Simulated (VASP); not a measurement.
# CoH (Fm-3m) in VASP: further runs, part 6 of 9

VASP 6.6.1.

## 76. Equation of state, LDA, collinear spin, ferromagnetic start, 6.07 Å³/atom

Contents of INCAR:

```
SYSTEM = CoH
  PREC = Accurate
  ENCUT = 460
  EDIFF = 1E-6
  ISMEAR = 0
  SIGMA = 0.05
  LREAL = .False.
  LASPH = .True.
  NELM = 100
  ALGO = Normal
  ISIF = 2
  LWAVE = .False.
  LCHARG = .False.
  ISPIN = 2
  MAGMOM = 2 0
  LORBIT = 11
  LMAXMIX = 4
  GGA = CA
  ADDGRID = .False.
```

Contents of KPOINTS:

```
regular mesh
0
Gamma
  6 6 6
  0 0 0
```

Contents of POSCAR:

```
CoH
1.0
    0.0000000000      1.8243446623      1.8243446623
    1.8243446623      0.0000000000      1.8243446623
    1.8243446623      1.8243446623      0.0000000000
Co H
1 1
Direct
    0.0000000000      0.0000000000      0.0000000000
    0.5000000000      0.5000000000      0.5000000000
```

Launch:

```bash
> cat potpaw_LDA.64/Co/POTCAR potpaw_LDA.64/H_s/POTCAR > POTCAR
> mpirun -np 1 vasp_std > vasp.out
```

Wall time 4.2 s (1 thread of Intel Xeon 6975P-C (Granite Rapids), shared host); peak memory 0.11 GiB.

These settings aren't checked as converged: the numbers below hold their error.

What came out:

```
Free energy                                           : -11.7938 eV
Pressure                                              : -6.5 GPa
Band gap on the k mesh                                : none (metal or under the smearing width)
Net moment                                            : 1.08 μB per cell
Site moments                                          : Co +1.10; H -0.01 μB
Valence electrons inside the program's atomic spheres : Co 8.46; H 0.79
```

Caveat: the k mesh is coarse (spacing up to 0.50 Å⁻¹), so the values aren't converged.

## 77. Equation of state, LDA, collinear spin, ferromagnetic start, 6.45 Å³/atom

INCAR is that of step 76.

KPOINTS is that of step 76.

Contents of POSCAR:

```
CoH
1.0
    0.0000000000      1.8612100424      1.8612100424
    1.8612100424      0.0000000000      1.8612100424
    1.8612100424      1.8612100424      0.0000000000
Co H
1 1
Direct
    0.0000000000      0.0000000000      0.0000000000
    0.5000000000      0.5000000000      0.5000000000
```

Launch:

```bash
> cat potpaw_LDA.64/Co/POTCAR potpaw_LDA.64/H_s/POTCAR > POTCAR
> mpirun -np 1 vasp_std > vasp.out
```

It took 3.7 s on 1 thread of Intel Xeon 6975P-C (Granite Rapids), shared host; peak memory 0.12 GiB.

The run converged, but some of its settings lie outside the range that counts as converged, so its numbers aren't taken as properties of the crystal.

What came out:

- Free energy: -11.7344 eV
- Pressure: -16.7 GPa
- Band gap on the k mesh: none (metal or under the smearing width)
- Net moment: 1.30 μB per cell
- Site moments: Co +1.32; H -0.01 μB
- Valence electrons inside the program's atomic spheres: Co 8.34; H 0.76

Caveat: the k mesh is coarse (spacing up to 0.49 Å⁻¹), so the values aren't converged.

## 78. Equation of state, LDA, collinear spin, ferromagnetic start, 6.07 Å³/atom

INCAR, as its differences from that of step 77:

```diff
@@ -2,3 +2,3 @@
   PREC = Accurate
-  ENCUT = 460
+  ENCUT = 340
   EDIFF = 1E-6
```

Contents of KPOINTS:

```
regular mesh
0
Gamma
  7 7 7
  0 0 0
```

Contents of POSCAR:

```
CoH
1.0
    0.0000000000      1.8243446623      1.8243446623
    1.8243446623      0.0000000000      1.8243446623
    1.8243446623      1.8243446623      0.0000000000
Co H
1 1
Direct
    0.0000000000      0.0000000000      0.0000000000
    0.5000000000      0.5000000000      0.5000000000
```

Potentials or basis: VASP PAW LDA potentials, release 64 (Co, H_s).

Launch:

```bash
> cat potpaw_LDA.64/Co/POTCAR potpaw_LDA.64/H_s/POTCAR > POTCAR
> mpirun -np 1 vasp_std > vasp.out
```

Run time: 2.9 s. Hardware: 1 thread of Intel Xeon 6975P-C (Granite Rapids), shared host; peak memory 0.11 GiB.

These settings aren't checked as converged: the numbers below hold their error.

Results:

```
Free energy                                           : -11.8459 eV
Pressure                                              : -7.5 GPa
Band gap on the k mesh                                : none (metal or under the smearing width)
Net moment                                            : 1.16 μB per cell
Site moments                                          : Co +1.18; H -0.01 μB
Valence electrons inside the program's atomic spheres : Co 8.45; H 0.79
```

Caveat: the k mesh is coarse (spacing up to 0.43 Å⁻¹), so the values aren't converged.

## 79. Equation of state, LDA, collinear spin, ferromagnetic start, 6.45 Å³/atom

INCAR is that of step 78.

KPOINTS is that of step 78.

Contents of POSCAR:

```
CoH
1.0
    0.0000000000      1.8612100424      1.8612100424
    1.8612100424      0.0000000000      1.8612100424
    1.8612100424      1.8612100424      0.0000000000
Co H
1 1
Direct
    0.0000000000      0.0000000000      0.0000000000
    0.5000000000      0.5000000000      0.5000000000
```

Launch:

```bash
> cat potpaw_LDA.64/Co/POTCAR potpaw_LDA.64/H_s/POTCAR > POTCAR
> mpirun -np 1 vasp_std > vasp.out
```

It took 2.5 s on 1 thread of Intel Xeon 6975P-C (Granite Rapids), shared host; peak memory 0.11 GiB.

These settings aren't checked as converged: the numbers below hold their error.

What came out:

```yaml
Free_energy: -11.7834 eV
Pressure: -19.9 GPa
Band_gap_on_the_k_mesh: none (metal or under the smearing width)
Net_moment: 1.16 μB per cell
Site_moments: Co +1.18; H -0.01 μB
Valence_electrons_inside_the_program's_atomic_spheres: Co 8.33; H 0.76
```

Caveat: the k mesh is coarse (spacing up to 0.42 Å⁻¹), so the values aren't converged.

## 80. Equation of state, LDA, collinear spin, ferromagnetic start, 6.07 Å³/atom

INCAR, as its differences from that of step 79:

```diff
@@ -2,3 +2,3 @@
   PREC = Accurate
-  ENCUT = 340
+  ENCUT = 520
   EDIFF = 1E-6
```

Contents of KPOINTS:

```
regular mesh
0
Gamma
  6 6 6
  0 0 0
```

Contents of POSCAR:

```
CoH
1.0
    0.0000000000      1.8243446623      1.8243446623
    1.8243446623      0.0000000000      1.8243446623
    1.8243446623      1.8243446623      0.0000000000
Co H
1 1
Direct
    0.0000000000      0.0000000000      0.0000000000
    0.5000000000      0.5000000000      0.5000000000
```

Launch:

```bash
> cat potpaw_LDA.64/Co/POTCAR potpaw_LDA.64/H_s/POTCAR > POTCAR
> mpirun -np 1 vasp_std > vasp.out
```

It took 4.5 s on 1 thread of Intel Xeon 6975P-C (Granite Rapids), shared host; peak memory 0.12 GiB.

These settings aren't checked as converged: the numbers below hold their error.

What came out:

```
Free energy                                           : -11.7939 eV
Pressure                                              : -6.4 GPa
Band gap on the k mesh                                : none (metal or under the smearing width)
Net moment                                            : 1.08 μB per cell
Site moments                                          : Co +1.10; H -0.01 μB
Valence electrons inside the program's atomic spheres : Co 8.46; H 0.79
```

Caveat: the k mesh is coarse (spacing up to 0.50 Å⁻¹), so the values aren't converged.

## 81. Equation of state, LDA, collinear spin, ferromagnetic start, 6.45 Å³/atom

INCAR is that of step 80.

KPOINTS is that of step 80.

Contents of POSCAR:

```
CoH
1.0
    0.0000000000      1.8612100424      1.8612100424
    1.8612100424      0.0000000000      1.8612100424
    1.8612100424      1.8612100424      0.0000000000
Co H
1 1
Direct
    0.0000000000      0.0000000000      0.0000000000
    0.5000000000      0.5000000000      0.5000000000
```

Potentials or basis: VASP PAW LDA potentials, release 64 (Co, H_s).

Launch:

```bash
> cat potpaw_LDA.64/Co/POTCAR potpaw_LDA.64/H_s/POTCAR > POTCAR
> mpirun -np 1 vasp_std > vasp.out
```

It took 4.5 s on 1 thread of Intel Xeon 6975P-C (Granite Rapids), shared host; peak memory 0.12 GiB.

These settings aren't checked as converged: the numbers below hold their error.

What came out:

```
Free energy                                           : -11.7345 eV
Pressure                                              : -16.6 GPa
Band gap on the k mesh                                : none (metal or under the smearing width)
Net moment                                            : 1.30 μB per cell
Site moments                                          : Co +1.32; H -0.01 μB
Valence electrons inside the program's atomic spheres : Co 8.34; H 0.76
```

Caveat: the k mesh is coarse (spacing up to 0.49 Å⁻¹), so the values aren't converged.

## 82. Equation of state, LDA, collinear spin, ferromagnetic start, 6.07 Å³/atom

INCAR, as its differences from that of step 81:

```diff
@@ -2,3 +2,3 @@
   PREC = Accurate
-  ENCUT = 520
+  ENCUT = 900
   EDIFF = 1E-6
```

Contents of KPOINTS:

```
regular mesh
0
Gamma
  5 5 5
  0 0 0
```

Contents of POSCAR:

```
CoH
1.0
    0.0000000000      1.8243446623      1.8243446623
    1.8243446623      0.0000000000      1.8243446623
    1.8243446623      1.8243446623      0.0000000000
Co H
1 1
Direct
    0.0000000000      0.0000000000      0.0000000000
    0.5000000000      0.5000000000      0.5000000000
```

Launch:

```bash
> cat potpaw_LDA.64/Co/POTCAR potpaw_LDA.64/H_s/POTCAR > POTCAR
> mpirun -np 1 vasp_std > vasp.out
```

Run time: 8.4 s. Hardware: 1 thread of Intel Xeon 6975P-C (Granite Rapids), shared host; peak memory 0.15 GiB.

These settings aren't checked as converged: the numbers below hold their error.

What came out:

```
Free energy                                           : -11.8152 eV
Pressure                                              : -7.2 GPa
Band gap on the k mesh                                : none (metal or under the smearing width)
Net moment                                            : 1.04 μB per cell
Site moments                                          : Co +1.06; H -0.02 μB
Valence electrons inside the program's atomic spheres : Co 8.46; H 0.79
```

Caveat: the k mesh is coarse (spacing up to 0.60 Å⁻¹), so the values aren't converged.

## 83. Equation of state, LDA, collinear spin, ferromagnetic start, 6.45 Å³/atom

INCAR is that of step 82.

KPOINTS is that of step 82.

Contents of POSCAR:

```
CoH
1.0
    0.0000000000      1.8612100424      1.8612100424
    1.8612100424      0.0000000000      1.8612100424
    1.8612100424      1.8612100424      0.0000000000
Co H
1 1
Direct
    0.0000000000      0.0000000000      0.0000000000
    0.5000000000      0.5000000000      0.5000000000
```

Launch:

```bash
> cat potpaw_LDA.64/Co/POTCAR potpaw_LDA.64/H_s/POTCAR > POTCAR
> mpirun -np 1 vasp_std > vasp.out
```

Wall time 8.7 s (1 thread of Intel Xeon 6975P-C (Granite Rapids), shared host); peak memory 0.15 GiB.

The run converged, but some of its settings lie outside the range that counts as converged, so its numbers aren't taken as properties of the crystal.

What came out:

```yaml
Free_energy: -11.7507 eV
Pressure: -19.7 GPa
Band_gap_on_the_k_mesh: none (metal or under the smearing width)
Net_moment: 1.04 μB per cell
Site_moments: Co +1.06; H -0.02 μB
Valence_electrons_inside_the_program's_atomic_spheres: Co 8.34; H 0.75
```

Caveat: the k mesh is coarse (spacing up to 0.58 Å⁻¹), so the values aren't converged.

## 84. Equation of state, LDA, collinear spin, ferromagnetic start, 6.07 Å³/atom

INCAR, as its differences from that of step 83:

```diff
@@ -2,3 +2,3 @@
   PREC = Accurate
-  ENCUT = 900
+  ENCUT = 460
   EDIFF = 1E-6
```

Contents of KPOINTS:

```
regular mesh
0
Gamma
  7 7 7
  0 0 0
```

Contents of POSCAR:

```
CoH
1.0
    0.0000000000      1.8243446623      1.8243446623
    1.8243446623      0.0000000000      1.8243446623
    1.8243446623      1.8243446623      0.0000000000
Co H
1 1
Direct
    0.0000000000      0.0000000000      0.0000000000
    0.5000000000      0.5000000000      0.5000000000
```

Potentials or basis: VASP PAW LDA potentials, release 64 (Co, H_s).

Launch:

```bash
> cat potpaw_LDA.64/Co/POTCAR potpaw_LDA.64/H_s/POTCAR > POTCAR
> mpirun -np 1 vasp_std > vasp.out
```

Wall time 4.3 s (1 thread of Intel Xeon 6975P-C (Granite Rapids), shared host); peak memory 0.11 GiB.

The run converged, but some of its settings lie outside the range that counts as converged, so its numbers aren't taken as properties of the crystal.

What came out:

```yaml
Free_energy: -11.8410 eV
Pressure: -7.0 GPa
Band_gap_on_the_k_mesh: none (metal or under the smearing width)
Net_moment: 1.16 μB per cell
Site_moments: Co +1.18; H -0.01 μB
Valence_electrons_inside_the_program's_atomic_spheres: Co 8.46; H 0.79
```

Caveat: the k mesh is coarse (spacing up to 0.43 Å⁻¹), so the values aren't converged.

## 85. Equation of state, LDA, collinear spin, ferromagnetic start, 6.45 Å³/atom

INCAR is that of step 84.

KPOINTS is that of step 84.

Contents of POSCAR:

```
CoH
1.0
    0.0000000000      1.8612100424      1.8612100424
    1.8612100424      0.0000000000      1.8612100424
    1.8612100424      1.8612100424      0.0000000000
Co H
1 1
Direct
    0.0000000000      0.0000000000      0.0000000000
    0.5000000000      0.5000000000      0.5000000000
```

Launch:

```bash
> cat potpaw_LDA.64/Co/POTCAR potpaw_LDA.64/H_s/POTCAR > POTCAR
> mpirun -np 1 vasp_std > vasp.out
```

Run time: 3 s. Hardware: 1 thread of Intel Xeon 6975P-C (Granite Rapids), shared host; peak memory 0.12 GiB.

These settings aren't checked as converged: the numbers below hold their error.

What came out:

```yaml
Free_energy: -11.7782 eV
Pressure: -19.4 GPa
Band_gap_on_the_k_mesh: none (metal or under the smearing width)
Net_moment: 1.16 μB per cell
Site_moments: Co +1.18; H -0.01 μB
Valence_electrons_inside_the_program's_atomic_spheres: Co 8.34; H 0.76
```

Caveat: the k mesh is coarse (spacing up to 0.42 Å⁻¹), so the values aren't converged.

## 86. Equation of state, LDA, collinear spin, ferromagnetic start, 6.07 Å³/atom

INCAR, as its differences from that of step 85:

```diff
@@ -4,3 +4,3 @@
   EDIFF = 1E-6
-  ISMEAR = 0
+  ISMEAR = -5
   SIGMA = 0.05
```

KPOINTS is that of step 85.

Contents of POSCAR:

```
CoH
1.0
    0.0000000000      1.8243446623      1.8243446623
    1.8243446623      0.0000000000      1.8243446623
    1.8243446623      1.8243446623      0.0000000000
Co H
1 1
Direct
    0.0000000000      0.0000000000      0.0000000000
    0.5000000000      0.5000000000      0.5000000000
```

Launch:

```bash
> cat potpaw_LDA.64/Co/POTCAR potpaw_LDA.64/H_s/POTCAR > POTCAR
> mpirun -np 1 vasp_std > vasp.out
```

Run time: 4.9 s. Hardware: 1 thread of Intel Xeon 6975P-C (Granite Rapids), shared host; peak memory 0.12 GiB.

The run converged, but some of its settings lie outside the range that counts as converged, so its numbers aren't taken as properties of the crystal.

Results:

```yaml
Free_energy: -11.8326 eV
Pressure: -7.9 GPa
Band_gap_on_the_k_mesh: none (metal or under the smearing width)
Net_moment: 1.00 μB per cell
Site_moments: Co +1.02; H -0.02 μB
Valence_electrons_inside_the_program's_atomic_spheres: Co 8.46; H 0.79
```

Caveat: the k mesh is coarse (spacing up to 0.43 Å⁻¹), so the values aren't converged; tetrahedron occupations give inexact forces and stress in metals.

## 87. Equation of state, LDA, collinear spin, ferromagnetic start, 6.45 Å³/atom

INCAR is that of step 86.

KPOINTS is that of step 86.

Contents of POSCAR:

```
CoH
1.0
    0.0000000000      1.8612100424      1.8612100424
    1.8612100424      0.0000000000      1.8612100424
    1.8612100424      1.8612100424      0.0000000000
Co H
1 1
Direct
    0.0000000000      0.0000000000      0.0000000000
    0.5000000000      0.5000000000      0.5000000000
```

Potentials or basis: VASP PAW LDA potentials, release 64 (Co, H_s).

Launch:

```bash
> cat potpaw_LDA.64/Co/POTCAR potpaw_LDA.64/H_s/POTCAR > POTCAR
> mpirun -np 1 vasp_std > vasp.out
```

Run time: 3.1 s. Hardware: 1 thread of Intel Xeon 6975P-C (Granite Rapids), shared host; peak memory 0.12 GiB.

These settings aren't checked as converged: the numbers below hold their error.

What came out:

* Free energy: -11.7667 eV
* Pressure: -19.8 GPa
* Band gap on the k mesh: none (metal or under the smearing width)
* Net moment: 1.07 μB per cell
* Site moments: Co +1.09; H -0.02 μB
* Valence electrons inside the program's atomic spheres: Co 8.34; H 0.76

Caveat: the k mesh is coarse (spacing up to 0.42 Å⁻¹), so the values aren't converged; tetrahedron occupations give inexact forces and stress in metals.

## 88. Equation of state, LDA, collinear spin, ferromagnetic start, 6.07 Å³/atom

INCAR, as its differences from that of step 87:

```diff
@@ -2,5 +2,5 @@
   PREC = Accurate
-  ENCUT = 460
+  ENCUT = 520
   EDIFF = 1E-6
-  ISMEAR = -5
+  ISMEAR = 0
   SIGMA = 0.05
```

KPOINTS is that of step 87.

Contents of POSCAR:

```
CoH
1.0
    0.0000000000      1.8243446623      1.8243446623
    1.8243446623      0.0000000000      1.8243446623
    1.8243446623      1.8243446623      0.0000000000
Co H
1 1
Direct
    0.0000000000      0.0000000000      0.0000000000
    0.5000000000      0.5000000000      0.5000000000
```

Launch:

```bash
> cat potpaw_LDA.64/Co/POTCAR potpaw_LDA.64/H_s/POTCAR > POTCAR
> mpirun -np 1 vasp_std > vasp.out
```

Run time: 5 s. Hardware: 1 thread of Intel Xeon 6975P-C (Granite Rapids), shared host; peak memory 0.12 GiB.

These settings aren't checked as converged: the numbers below hold their error.

Results:

```yaml
Free_energy: -11.8412 eV
Pressure: -6.9 GPa
Band_gap_on_the_k_mesh: none (metal or under the smearing width)
Net_moment: 1.16 μB per cell
Site_moments: Co +1.18; H -0.01 μB
Valence_electrons_inside_the_program's_atomic_spheres: Co 8.46; H 0.79
```

Caveat: the k mesh is coarse (spacing up to 0.43 Å⁻¹), so the values aren't converged.

## 89. Equation of state, LDA, collinear spin, ferromagnetic start, 6.45 Å³/atom

INCAR is that of step 88.

KPOINTS is that of step 88.

Contents of POSCAR:

```
CoH
1.0
    0.0000000000      1.8612100424      1.8612100424
    1.8612100424      0.0000000000      1.8612100424
    1.8612100424      1.8612100424      0.0000000000
Co H
1 1
Direct
    0.0000000000      0.0000000000      0.0000000000
    0.5000000000      0.5000000000      0.5000000000
```

Launch:

```bash
> cat potpaw_LDA.64/Co/POTCAR potpaw_LDA.64/H_s/POTCAR > POTCAR
> mpirun -np 1 vasp_std > vasp.out
```

Run time: 5.1 s. Hardware: 1 thread of Intel Xeon 6975P-C (Granite Rapids), shared host; peak memory 0.12 GiB.

These settings aren't checked as converged: the numbers below hold their error.

What came out:

```yaml
Free_energy: -11.7783 eV
Pressure: -19.3 GPa
Band_gap_on_the_k_mesh: none (metal or under the smearing width)
Net_moment: 1.16 μB per cell
Site_moments: Co +1.18; H -0.01 μB
Valence_electrons_inside_the_program's_atomic_spheres: Co 8.34; H 0.76
```

Caveat: the k mesh is coarse (spacing up to 0.42 Å⁻¹), so the values aren't converged.

## 90. Equation of state, LDA, collinear spin, ferromagnetic start, 6.07 Å³/atom

INCAR, as its differences from that of step 89:

```diff
@@ -1,3 +1,3 @@
 SYSTEM = CoH
-  PREC = Accurate
+  PREC = Low
   ENCUT = 520
```

KPOINTS is that of step 89.

Contents of POSCAR:

```
CoH
1.0
    0.0000000000      1.8243446623      1.8243446623
    1.8243446623      0.0000000000      1.8243446623
    1.8243446623      1.8243446623      0.0000000000
Co H
1 1
Direct
    0.0000000000      0.0000000000      0.0000000000
    0.5000000000      0.5000000000      0.5000000000
```

Potentials or basis: VASP PAW LDA potentials, release 64 (Co, H_s).

Launch:

```bash
> cat potpaw_LDA.64/Co/POTCAR potpaw_LDA.64/H_s/POTCAR > POTCAR
> mpirun -np 1 vasp_std > vasp.out
```

Wall time 2.6 s (1 thread of Intel Xeon 6975P-C (Granite Rapids), shared host); peak memory 0.1 GiB.

The run converged, but some of its settings lie outside the range that counts as converged, so its numbers aren't taken as properties of the crystal.

Results:

| Item | Value |
| --- | --- |
| Free energy | -11.8414 eV |
| Pressure | -7.0 GPa |
| Band gap on the k mesh | none (metal or under the smearing width) |
| Net moment | 1.16 μB per cell |
| Site moments | Co +1.18; H -0.01 μB |
| Valence electrons inside the program's atomic spheres | Co 8.46; H 0.79 |

Caveat: the k mesh is coarse (spacing up to 0.43 Å⁻¹), so the values aren't converged.

## 91. Equation of state, LDA, collinear spin, ferromagnetic start, 6.45 Å³/atom

INCAR is that of step 90.

KPOINTS is that of step 90.

Contents of POSCAR:

```
CoH
1.0
    0.0000000000      1.8612100424      1.8612100424
    1.8612100424      0.0000000000      1.8612100424
    1.8612100424      1.8612100424      0.0000000000
Co H
1 1
Direct
    0.0000000000      0.0000000000      0.0000000000
    0.5000000000      0.5000000000      0.5000000000
```

Launch:

```bash
> cat potpaw_LDA.64/Co/POTCAR potpaw_LDA.64/H_s/POTCAR > POTCAR
> mpirun -np 1 vasp_std > vasp.out
```

Wall time 2.2 s (1 thread of Intel Xeon 6975P-C (Granite Rapids), shared host); peak memory 0.1 GiB.

The run converged, but some of its settings lie outside the range that counts as converged, so its numbers aren't taken as properties of the crystal.

What came out:

* Free energy: -11.7782 eV
* Pressure: -19.3 GPa
* Band gap on the k mesh: none (metal or under the smearing width)
* Net moment: 1.16 μB per cell
* Site moments: Co +1.18; H -0.01 μB
* Valence electrons inside the program's atomic spheres: Co 8.34; H 0.76

Caveat: the k mesh is coarse (spacing up to 0.42 Å⁻¹), so the values aren't converged.

(Part 6 of 9 ends here.)
